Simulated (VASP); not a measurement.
Here is a VASP 6.6.1 calculation.

File INCAR:

```
ALGO = Fast ; EDIFF = 1E-6
ENCUT = 520 ; GGA = PE
ISIF = 2 ; ISMEAR = -1
LASPH = True ; LCHARG = False
LREAL = False ; LWAVE = False
NBANDS = 48 ; NELM = 100
PREC = Accurate ; SIGMA = 0.1
```

KPOINTS

```
k-points
0
Gamma
  4 4 4
```

Contents of POSCAR:

```
Ga4CN4
1.0
    0.0000000000      4.5070000000      4.5070000000
    4.5070000000      0.0000000000      4.5070000000
    2.2535000000      2.2535000000      0.0000000000
Ga N C
4 4 1
Direct
    0.0000000000      0.0000000000      0.0000000000
    0.0000000000      0.5000000000      0.0000000000
    0.5000000000      0.0000000000      0.0000000000
    0.5000000000      0.5000000000      0.0000000000
    0.3750000000      0.3750000000      0.7500000000
    0.3750000000      0.8750000000      0.7500000000
    0.8750000000      0.3750000000      0.7500000000
    0.8750000000      0.8750000000      0.7500000000
    0.1856889283     -0.0022032394      0.2796827158
```

Potentials or basis: VASP PAW PBE potentials, release 64 (Ga_d, N, C).

The run is started by

```bash
$ cat potpaw_PBE.64/Ga_d/POTCAR potpaw_PBE.64/N/POTCAR potpaw_PBE.64/C/POTCAR > POTCAR
$ mpirun -np 1 vasp_std > vasp.out
```

Question: Estimate the band gap on the k mesh.

Answer: None (metal or under the smearing width).

Question: Predict the pressure.

Answer: 35.8 GPa.

Stress tensor (GPa, compression positive):
```
24.35  4.84 -6.85
 4.84 37.48 12.14
-6.85 12.14 45.67
```

Caveat: the k mesh is coarse (spacing up to 0.60 Å⁻¹), so the values aren't converged; the pressure on the cell as given is tens of GPa.

The PBE single point behind this (9 atoms in its input) took 1.9 min of wall time on one MPI rank of Intel Xeon 6975P-C (Granite Rapids). The host was shared, so the time is rough.
